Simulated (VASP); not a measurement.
# CaPb (P4/mmm) in VASP: notebook, part 2 of 2

VASP 6.6.1.

## Step 3: Single point, PBEsol (26.27 Å³/atom)

INCAR

```
SYSTEM = CaPb
PREC = Accurate
ENCUT = 520
EDIFF = 1E-7
ISMEAR = 0
SIGMA = 0.15
LREAL = .False.
LASPH = .True.
NELM = 60
ALGO = Fast
ISIF = 2
LWAVE = .False.
LCHARG = .True.
GGA = PS
LELF = .True.
LVHAR = .True.
NBANDS = 19
```

KPOINTS

```
regular mesh
0
Gamma
  14 14 12
  0 0 0
```

POSCAR

```
CaPb
1.0
    3.5236633382      0.0000000000      0.0000000000
    0.0000000000      3.5236633382      0.0000000000
    0.0000000000      0.0000000000      4.2315673029
Ca Pb
1 1
Direct
    0.0000000000      0.0000000000      0.0000000000
    0.5000000000      0.5000000000      0.5000000000
```

Potentials or basis: VASP PAW PBE potentials, release 64 (Ca_sv, Pb_d).

Run with:

```console
$ cat potpaw_PBE.64/Ca_sv/POTCAR potpaw_PBE.64/Pb_d/POTCAR > POTCAR
$ mpirun -np 1 vasp_std > vasp.out
```

OUTCAR:

```text
SYSTEM = CaPb
   PREC = Accurate
   ENCUT = 520
   EDIFF = 1E-7
   ISMEAR = 0
   LREAL = .False.
   LASPH = .True.
   NELM = 60
   ISIF = 2
   GGA = PS

 ion  position               nearest neighbor table
   1  0.000  0.000  0.000-   2 3.27   2 3.27   2 3.27   2 3.27   2 3.27   2 3.27   2 3.27   2 3.27

   2  0.500  0.500  0.500-   1 3.27   1 3.27   1 3.27   1 3.27   1 3.27   1 3.27   1 3.27   1 3.27

  LATTYP: Found a simple tetragonal cell.
 ALAT       =     3.5236633382
 C/A-ratio  =     1.2009000000

  Lattice vectors:

 A1 = (   3.5236633382,   0.0000000000,   0.0000000000)
 A2 = (   0.0000000000,   3.5236633382,   0.0000000000)
 A3 = (   0.0000000000,   0.0000000000,   4.2315673029)

Analysis of symmetry for initial positions (statically):
=====================================================================
 Subroutine PRICEL returns:
 Original cell was already a primitive cell.

 Routine SETGRP: Setting up the symmetry group for a
 simple tetragonal supercell.

 Subroutine GETGRP returns: Found 16 space group operations
 (whereof 16 operations were pure point group operations)
 out of a pool of 16 trial point group operations.

The static configuration has the point symmetry D_4h.

Analysis of symmetry for dynamics (positions and initial velocities):
=====================================================================
 Subroutine PRICEL returns:
 Original cell was already a primitive cell.

 Routine SETGRP: Setting up the symmetry group for a
 simple tetragonal supercell.

 Subroutine GETGRP returns: Found 16 space group operations
 (whereof 16 operations were pure point group operations)
 out of a pool of 16 trial point group operations.

The dynamic configuration has the point symmetry D_4h.

 Subroutine INISYM returns: Found 16 space group operations
 (whereof 16 operations are pure point group operations),
 and found     1 'primitive' translations

----------------------------------------------------------------------------------------
[... 112 lines left out ...]
     AMIX     =   0.40;   BMIX     =  1.00
     AMIX_MAG =   1.60;   BMIX_MAG =  1.00
  volume/ion in A,a.u.               =      26.27       177.28
  Fermi-wavevector in a.u.,A,eV,Ry     =   1.260807  2.382579 21.628282  1.589634
  Thomas-Fermi vector in A             =   2.394298
   LORBIT       =      0    0 simple, 1 ext, 2 COOP (PROOUT), +10 PAW based schemes
   GGA     = PS    functional components
   LHFCALC =     F    Hartree Fock is set to
   AEXX    =    0.0000 exact exchange contribution
   IVDW    =     0    specifies the selected vdW correction
   LEPSILON=     F    determine dielectric tensor
   LRPA    =     F    only Hartree local field effects (RPA)
 non-spin polarized calculation
 RMM-DIIS sequential band-by-band and
 Gauss-broadening in eV      SIGMA  =   0.15
  energy-cutoff  :      520.00
  volume of cell :       52.54
 maximum number of plane-waves:      1437
 NGX is ok and might be reduce to    28
   NGX = 13   NGY = 13   NGZ = 15

 number of electron      24.0000004 magnetization

 Free energy of the ion-electron system (eV)
  ---------------------------------------------------
  ext. energy  EPLUGINS =         0.00000000
  ---------------------------------------------------
  free energy    TOTEN  =        -7.19301702 eV

  energy without entropy =       -7.18397144  energy(sigma->0) =       -7.18849423

 E-fermi :   6.2261     XC(G=0): -10.2399

 val. band max:        6.2197021701   @ k =   0.4286   0.1429   0.0000
 cond. band min:       6.2310066812   @ k =   0.2857   0.2143   0.1667
 fundamental gap:      0.0113045112
 Fermi energy:         6.2260882947

 k-point     1 :       0.0000    0.0000    0.0000
  band No.  band energies     occupation
      1     -34.7027      2.00000
      2     -15.8117      2.00000
      3     -15.7448      2.00000
      4     -15.7448      2.00000
      5     -10.4785      2.00000
      6     -10.3313      2.00000
[... 505 lines left out ...]
      6     -10.2993      2.00000
[... 11 lines left out ...]
     18      12.2011      0.00000
     19      13.1937      0.00000

 [... further k-points ...]

------------------------ aborting loop because EDIFF is reached ----------------------------------------

  FORCE on cell =-STRESS in cart. coord.  units (eV):
  Direction    XX          YY          ZZ          XY          YZ          ZX
  --------------------------------------------------------------------------------------
  -------------------------------------------------------------------------------------
  Total        1.2320736      1.2320736      1.9089138      0.0000000      0.0000000     -0.0000000
  in kB       37.5713804     37.5713804     58.2112371      0.0000000      0.0000000     -0.0000000
  external PRESSURE =      44.4513327 kB  Pullay stress =       0.0000000 kB

 VOLUME and BASIS-vectors are now :
 -----------------------------------------------------------------------------
  energy-cutoff  :      520.00
  volume of cell :       52.54
      direct lattice vectors                 reciprocal lattice vectors
     3.523663338  0.000000000  0.000000000     0.283795557  0.000000000  0.000000000
     0.000000000  3.523663338  0.000000000     0.000000000  0.283795557  0.000000000
     0.000000000  0.000000000  4.231567303     0.000000000  0.000000000  0.236319058

 POSITION                                       TOTAL-FORCE (eV/Angst)
 -----------------------------------------------------------------------------------
      0.00000      0.00000      0.00000         0.000000      0.000000      0.000000
      1.76183      1.76183      2.11578         0.000000      0.000000      0.000000
 -----------------------------------------------------------------------------------
    total drift:                                0.000000      0.000000      0.000000

  FREE ENERGIE OF THE ION-ELECTRON SYSTEM (eV)
  ---------------------------------------------------
  free  energy   TOTEN  =        -7.1930170221 eV

  energy  without entropy=       -7.1839714371  energy(sigma->0) =       -7.18849423
```

stdout:

```text
POSCAR found type information on POSCAR CaPb
 POSCAR found :  2 types and       2 ions
 scaLAPACK will be used
 -----------------------------------------------------------------------------
[... 44 lines left out ...]
 num prob  num prob WARNING in EDDRMM: call to ZHEGV failed, returncode =   6  3     18
 num prob  num prob RMM:  23    -0.719301695169E+01   -0.12234E-06   -0.55805E-07 11160   0.419E-03    0.452E-04
 num prob  num prob  num prob WARNING in EDDRMM: call to ZHEGV failed, returncode =   6  3     12
 num prob  num prob  num prob  num prob  num prob  num prob  num prob  num prob  num prob WARNING in EDDRMM: call to ZHEGV failed, returncode =   6  3     19
 num prob  num prob  num prob RMM:  24    -0.719301702214E+01   -0.70452E-07   -0.36167E-07 10317   0.328E-03
```

Run time: 4.5 min. Hardware: 1 thread of Intel Xeon Platinum 8488C (Sapphire Rapids), shared host; peak memory 0.37 GiB.

What came out:

- Free energy: -7.1930 eV
- Pressure: 4.4 GPa
- Band gap on the k mesh: zero (bands 12 and 13 overlap by 3.41 eV)

Caveat: the cell stands under pressure; the PAW data sets were made with another functional, which shifts forces and pressure a little; spin-orbit coupling is left out, which moves the levels of the heavy elements.

## Step 4: Single point, PBEsol (26.27 Å³/atom)

INCAR

```
PREC     = Accurate       # precision mode
ENCUT    = 520            # plane-wave cutoff, eV
EDIFF    = 1E-7           # SCF threshold, eV
ISMEAR   = 0              # smearing method
SIGMA    = 0.15           # smearing width, eV
LREAL    = F              # projectors in reciprocal space
LASPH    = T              # aspherical terms in the spheres
NELM     = 100            # most SCF steps
ALGO     = Fast           # electronic algorithm
ISIF     = 2              # what is computed and relaxed
LWAVE    = F              # write WAVECAR
LCHARG   = F              # write CHGCAR
GGA      = PS             # functional
NBANDS   = 19             # bands
```

KPOINTS

```
Automatic mesh
0
Gamma
  14 14 12
```

POSCAR

```
CaPb
1.0
    3.3403178133      0.0000000000      0.0000000000
    0.0000000000      3.3403178133      0.0000000000
    0.0000000000      0.0000000000      4.7088460215
Ca Pb
1 1
Direct
    0.0000000000      0.0000000000      0.0000000000
    0.5000000000      0.5000000000      0.5000000000
```

Run with:

```console
$ cat potpaw_PBE.64/Ca_sv/POTCAR potpaw_PBE.64/Pb_d/POTCAR > POTCAR
$ mpirun -np 1 vasp_std > vasp.out
```

Run time: 4.7 min. Hardware: 1 thread of Intel Xeon Platinum 8488C (Sapphire Rapids), shared host; peak memory 0.37 GiB.

It converged, with:

```yaml
Free_energy: -7.1644 eV
Pressure: 3.7 GPa
Band_gap_on_the_k_mesh: zero (bands 12 and 13 overlap by 3.12 eV)
```

Stress tensor (GPa, compression positive):
```
5.55 0.00 0.00
0.00 5.55 0.00
0.00 0.00 0.07
```

Levels at points of the mesh, in eV from the Fermi level:
| k point | band 9 | band 10 | band 11 | band 12 | band 13 | band 14 | band 15 | band 16 |
| --- | --- | --- | --- | --- | --- | --- | --- | --- |
| (0.00, 0.00, 0.00) | -16.53 | -10.71 | -1.39 | -0.63 | 0.97 | 4.02 | 4.02 | 4.25 |
| (0.50, 0.00, 0.00) | -16.46 | -8.36 | -4.38 | -1.30 | 1.14 | 2.78 | 3.45 | 4.20 |
| (0.50, 0.50, 0.00) | -16.35 | -6.59 | -1.90 | -1.90 | 1.33 | 1.53 | 1.87 | 1.87 |
| (0.00, 0.00, 0.50) | -16.52 | -10.13 | -4.71 | 0.98 | 2.13 | 2.45 | 2.45 | 4.88 |
| (0.50, 0.00, 0.50) | -16.45 | -8.38 | -3.44 | -1.90 | 0.09 | 3.25 | 3.35 | 3.57 |
| (0.50, 0.50, 0.50) | -16.35 | -6.08 | -2.45 | -2.45 | -1.95 | 3.53 | 3.54 | 3.91 |

Caveat: the stress differs along the axes, from 0 to 6 GPa; the PAW data sets were made with another functional, which shifts forces and pressure a little; spin-orbit coupling is left out, which moves the levels of the heavy elements.

## Step 5: Single point, PBEsol (26.27 Å³/atom)

INCAR

```
SYSTEM = CaPb
  ALGO = Fast
  EDIFF = 1E-7
  ENCUT = 520
  GGA = PS
  ISIF = 2
  ISMEAR = 0
  LASPH = .TRUE.
  LCHARG = .TRUE.
  LELF = .TRUE.
  LREAL = .FALSE.
  LVHAR = .TRUE.
  LWAVE = .FALSE.
  NBANDS = 19
  NELM = 60
  PREC = Accurate
  SIGMA = 0.15
```

KPOINTS

```
k-points
0
G
  14 14 12
  0 0 0
```

POSCAR

```
CaPb
1.0
    3.3701458115      0.0000000000      0.0000000000
    0.0000000000      3.3701458115      0.0000000000
    0.0000000000      0.0000000000      4.6258621408
Ca Pb
1 1
Direct
    0.0000000000      0.0000000000      0.0000000000
    0.5000000000      0.5000000000      0.5000000000
```

Potentials or basis: VASP PAW PBE potentials, release 64 (Ca_sv, Pb_d).

Run with:

```console
$ cat potpaw_PBE.64/Ca_sv/POTCAR potpaw_PBE.64/Pb_d/POTCAR > POTCAR
$ mpirun -np 1 vasp_std > vasp.out
```

OUTCAR:

```text
SYSTEM = CaPb
   EDIFF = 1E-7
   ENCUT = 520
   GGA = PS
   ISIF = 2
   ISMEAR = 0
   LASPH = .TRUE.
   LREAL = .FALSE.
   NELM = 60
   PREC = Accurate

 ion  position               nearest neighbor table
   1  0.000  0.000  0.000-   2 3.32   2 3.32   2 3.32   2 3.32   2 3.32   2 3.32   2 3.32   2 3.32

   2  0.500  0.500  0.500-   1 3.32   1 3.32   1 3.32   1 3.32   1 3.32   1 3.32   1 3.32   1 3.32

  LATTYP: Found a simple tetragonal cell.
 ALAT       =     3.3701458115
 C/A-ratio  =     1.3726000000

  Lattice vectors:

[... 718 lines left out ...]

  FORCE on cell =-STRESS in cart. coord.  units (eV):
  Direction    XX          YY          ZZ          XY          YZ          ZX
  --------------------------------------------------------------------------------------
  -------------------------------------------------------------------------------------
  Total        1.6630890      1.6630890      0.3940004      0.0000000     -0.0000000     -0.0000000
  in kB       50.7149497     50.7149497     12.0148161      0.0000000     -0.0000000     -0.0000000
  external PRESSURE =      37.8149052 kB  Pullay stress =       0.0000000 kB

 VOLUME and BASIS-vectors are now :
 -----------------------------------------------------------------------------
  energy-cutoff  :      520.00
  volume of cell :       52.54
      direct lattice vectors                 reciprocal lattice vectors
     3.370145812  0.000000000  0.000000000     0.296723067  0.000000000  0.000000000
     0.000000000  3.370145812  0.000000000     0.000000000  0.296723067  0.000000000
     0.000000000  0.000000000  4.625862141     0.000000000  0.000000000  0.216175919

 POSITION                                       TOTAL-FORCE (eV/Angst)
 -----------------------------------------------------------------------------------
      0.00000      0.00000      0.00000         0.000000      0.000000      0.000000
      1.68507      1.68507      2.31293         0.000000      0.000000      0.000000
 -----------------------------------------------------------------------------------
    total drift:                                0.000000      0.000000      0.000000

  FREE ENERGIE OF THE ION-ELECTRON SYSTEM (eV)
  ---------------------------------------------------
  free  energy   TOTEN  =        -7.1918339642 eV

  energy  without entropy=       -7.1816096916  energy(sigma->0) =       -7.18672183
```

Wall time 4.7 min (1 thread of Intel Xeon Platinum 8488C (Sapphire Rapids), shared host); peak memory 0.38 GiB.

What came out:

| Item | Value |
| --- | --- |
| Free energy | -7.1918 eV |
| Pressure | 3.8 GPa |
| Band gap on the k mesh | zero (bands 12 and 13 overlap by 3.10 eV) |

Stress tensor (GPa, compression positive):
```
5.07 0.00 0.00
0.00 5.07 0.00
0.00 0.00 1.20
```

Caveat: the cell stands under pressure; the PAW data sets were made with another functional, which shifts forces and pressure a little; spin-orbit coupling is left out, which moves the levels of the heavy elements.

## Step 6: Single point, PBEsol (26.27 Å³/atom)

INCAR

```
SYSTEM = CaPb
PREC = Accurate
ENCUT = 520
EDIFF = 1E-7
ISMEAR = 0
SIGMA = 0.15
LREAL = .False.
LASPH = .True.
NELM = 100
ALGO = Fast
ISIF = 2
LWAVE = .False.
LCHARG = .False.
GGA = PS
NBANDS = 19
```

KPOINTS

```
Automatic mesh
0
Gamma
  14 14 12
  0 0 0
```

POSCAR

```
CaPb
1.0
    3.4924380252      0.0000000000      0.0000000000
    0.0000000000      3.4924380252      0.0000000000
    0.0000000000      0.0000000000      4.3075730603
Ca Pb
1 1
Direct
    0.0000000000      0.0000000000      0.0000000000
    0.5000000000      0.5000000000      0.5000000000
```

Potentials or basis: VASP PAW PBE potentials, release 64 (Ca_sv, Pb_d).

Run with:

```console
$ cat potpaw_PBE.64/Ca_sv/POTCAR potpaw_PBE.64/Pb_d/POTCAR > POTCAR
$ mpirun -np 1 vasp_std > vasp.out
```

Wall time 4.4 min (1 thread of Intel Xeon Platinum 8488C (Sapphire Rapids), shared host); peak memory 0.37 GiB.

Results (log left out):

```
Free energy            : -7.2055 eV
Pressure               : 4.3 GPa
Band gap on the k mesh : zero (bands 12 and 13 overlap by 3.34 eV)
```

Stress tensor (GPa, compression positive):
```
3.57 0.00 0.00
0.00 3.57 0.00
0.00 0.00 5.65
```

Levels at points of the mesh, in eV from the Fermi level:
| k point | band 8 | band 9 | band 10 | band 11 | band 12 | band 13 | band 14 | band 15 | band 16 | band 17 |
| --- | --- | --- | --- | --- | --- | --- | --- | --- | --- | --- |
| (0.00, 0.00, 0.00) | -16.42 | -16.41 | -10.35 | -0.10 | 0.36 | 1.24 | 3.49 | 3.49 | 4.21 | 4.21 |
| (0.50, 0.00, 0.00) | -16.41 | -16.33 | -8.36 | -4.18 | -0.43 | 1.52 | 2.37 | 4.28 | 4.60 | 5.71 |
| (0.50, 0.50, 0.00) | -16.36 | -16.26 | -7.05 | -1.91 | -1.91 | 1.18 | 2.48 | 2.48 | 2.74 | 3.13 |
| (0.00, 0.00, 0.50) | -16.41 | -16.41 | -9.50 | -4.35 | 1.33 | 1.98 | 1.98 | 3.42 | 4.82 | 7.28 |
| (0.50, 0.00, 0.50) | -16.42 | -16.31 | -8.21 | -2.91 | -1.87 | 0.44 | 3.48 | 3.98 | 4.16 | 4.29 |
| (0.50, 0.50, 0.50) | -16.31 | -16.26 | -6.31 | -2.38 | -2.38 | -1.94 | 3.62 | 3.88 | 3.88 | 4.34 |

Caveat: the cell stands under pressure; the PAW data sets were made with another functional, which shifts forces and pressure a little; spin-orbit coupling is left out, which moves the levels of the heavy elements.

## Step 7: Single point, PBEsol (26.27 Å³/atom)

INCAR

```
PREC = Accurate ; ENCUT = 520
EDIFF = 1E-6 ; ISMEAR = 0
SIGMA = 0.15 ; LREAL = False
LASPH = True ; NELM = 60
ALGO = Fast ; ISIF = 2
LWAVE = False ; LCHARG = False
GGA = PS ; NBANDS = 19
```

KPOINTS

```
Automatic mesh
0
Gamma
  14 14 12
```

POSCAR

```
CaPb
1.0
    3.4307648420      0.0000000000      0.0000000000
    0.0000000000      3.4307648420      0.0000000000
    0.0000000000      0.0000000000      4.4638353463
Ca Pb
1 1
Direct
    0.0000000000      0.0000000000      0.0000000000
    0.5000000000      0.5000000000      0.5000000000
```

Run with:

```console
$ cat potpaw_PBE.64/Ca_sv/POTCAR potpaw_PBE.64/Pb_d/POTCAR > POTCAR
$ mpirun -np 1 vasp_std > vasp.out
```

It took 3.7 min on 1 thread of Intel Xeon Platinum 8488C (Sapphire Rapids), shared host; peak memory 0.37 GiB.

The run converged. Its results:

```
Free energy            : -7.2170 eV
Pressure               : 4.0 GPa
Band gap on the k mesh : zero (bands 12 and 13 overlap by 3.21 eV)
```

Stress tensor (GPa, compression positive):
```
4.11 0.00 0.00
0.00 4.11 0.00
0.00 0.00 3.66
```

Levels at points of the mesh, in eV from the Fermi level:
```tsv
k point	band 8	band 9	band 10	band 11	band 12	band 13	band 14	band 15	band 16	band 17
(0.00, 0.00, 0.00)	-16.45	-16.44	-10.47	-0.63	-0.01	1.16	3.80	3.80	4.14	4.14
(0.50, 0.00, 0.00)	-16.44	-16.36	-8.34	-4.24	-0.80	1.39	2.58	4.13	4.25	5.73
(0.50, 0.50, 0.00)	-16.39	-16.28	-6.86	-1.89	-1.89	1.26	2.24	2.24	2.27	2.87
(0.00, 0.00, 0.50)	-16.45	-16.44	-9.73	-4.47	1.21	2.18	2.18	2.92	4.87	7.56
(0.50, 0.00, 0.50)	-16.45	-16.35	-8.27	-3.11	-1.86	0.32	3.45	3.80	4.06	4.07
(0.50, 0.50, 0.50)	-16.35	-16.28	-6.22	-2.41	-2.41	-1.92	3.60	3.90	3.90	4.01
```

Caveat: the cell stands under pressure; the PAW data sets were made with another functional, which shifts forces and pressure a little; spin-orbit coupling is left out, which moves the levels of the heavy elements.

## Step 8: Overview

| cell | further INCAR settings | gap on the mesh (eV) | pressure (GPa) |
| --- | --- | --- | --- |
| a = 3.461, b = 3.461, c = 4.385 Å, 2 atoms | ALGO = Fast; EDIFF = 1e-07; NBANDS = 19 | none | 4.1 |
| a = 3.524, b = 3.524, c = 4.232 Å, 2 atoms | ALGO = Fast; EDIFF = 1e-07; NBANDS = 19 | none | 4.4 |
| a = 3.340, b = 3.340, c = 4.709 Å, 2 atoms | ALGO = Fast; EDIFF = 1e-07; NBANDS = 19 | none | 3.7 |
| a = 3.370, b = 3.370, c = 4.626 Å, 2 atoms | ALGO = Fast; EDIFF = 1e-07; NBANDS = 19 | none | 3.8 |
| a = 3.492, b = 3.492, c = 4.308 Å, 2 atoms | ALGO = Fast; EDIFF = 1e-07; NBANDS = 19 | none | 4.3 |
| a = 3.431, b = 3.431, c = 4.464 Å, 2 atoms | ALGO = Fast; EDIFF = 1e-06; NBANDS = 19 | none | 4.0 |

Alike in all rows: task single point; level PBEsol; potentials or basis VASP PAW PBE potentials, release 64 (Ca_sv, Pb_d); no spin polarisation; k mesh 14 × 14 × 12; cutoff (eV) 520; smearing gaussian 0.15 eV.

Caveats: the PAW data sets were made with another functional, which shifts forces and pressure a little; spin-orbit coupling is left out, which moves the levels of the heavy elements; the cell stands under pressure (at least some runs); the stress differs along the axes, from 0 to 6 GPa (at least some runs).

Absolute energies hang on the potentials; compare differences alone.

The gap in the log of VASP goes by the Fermi energy; the results here count the filled bands.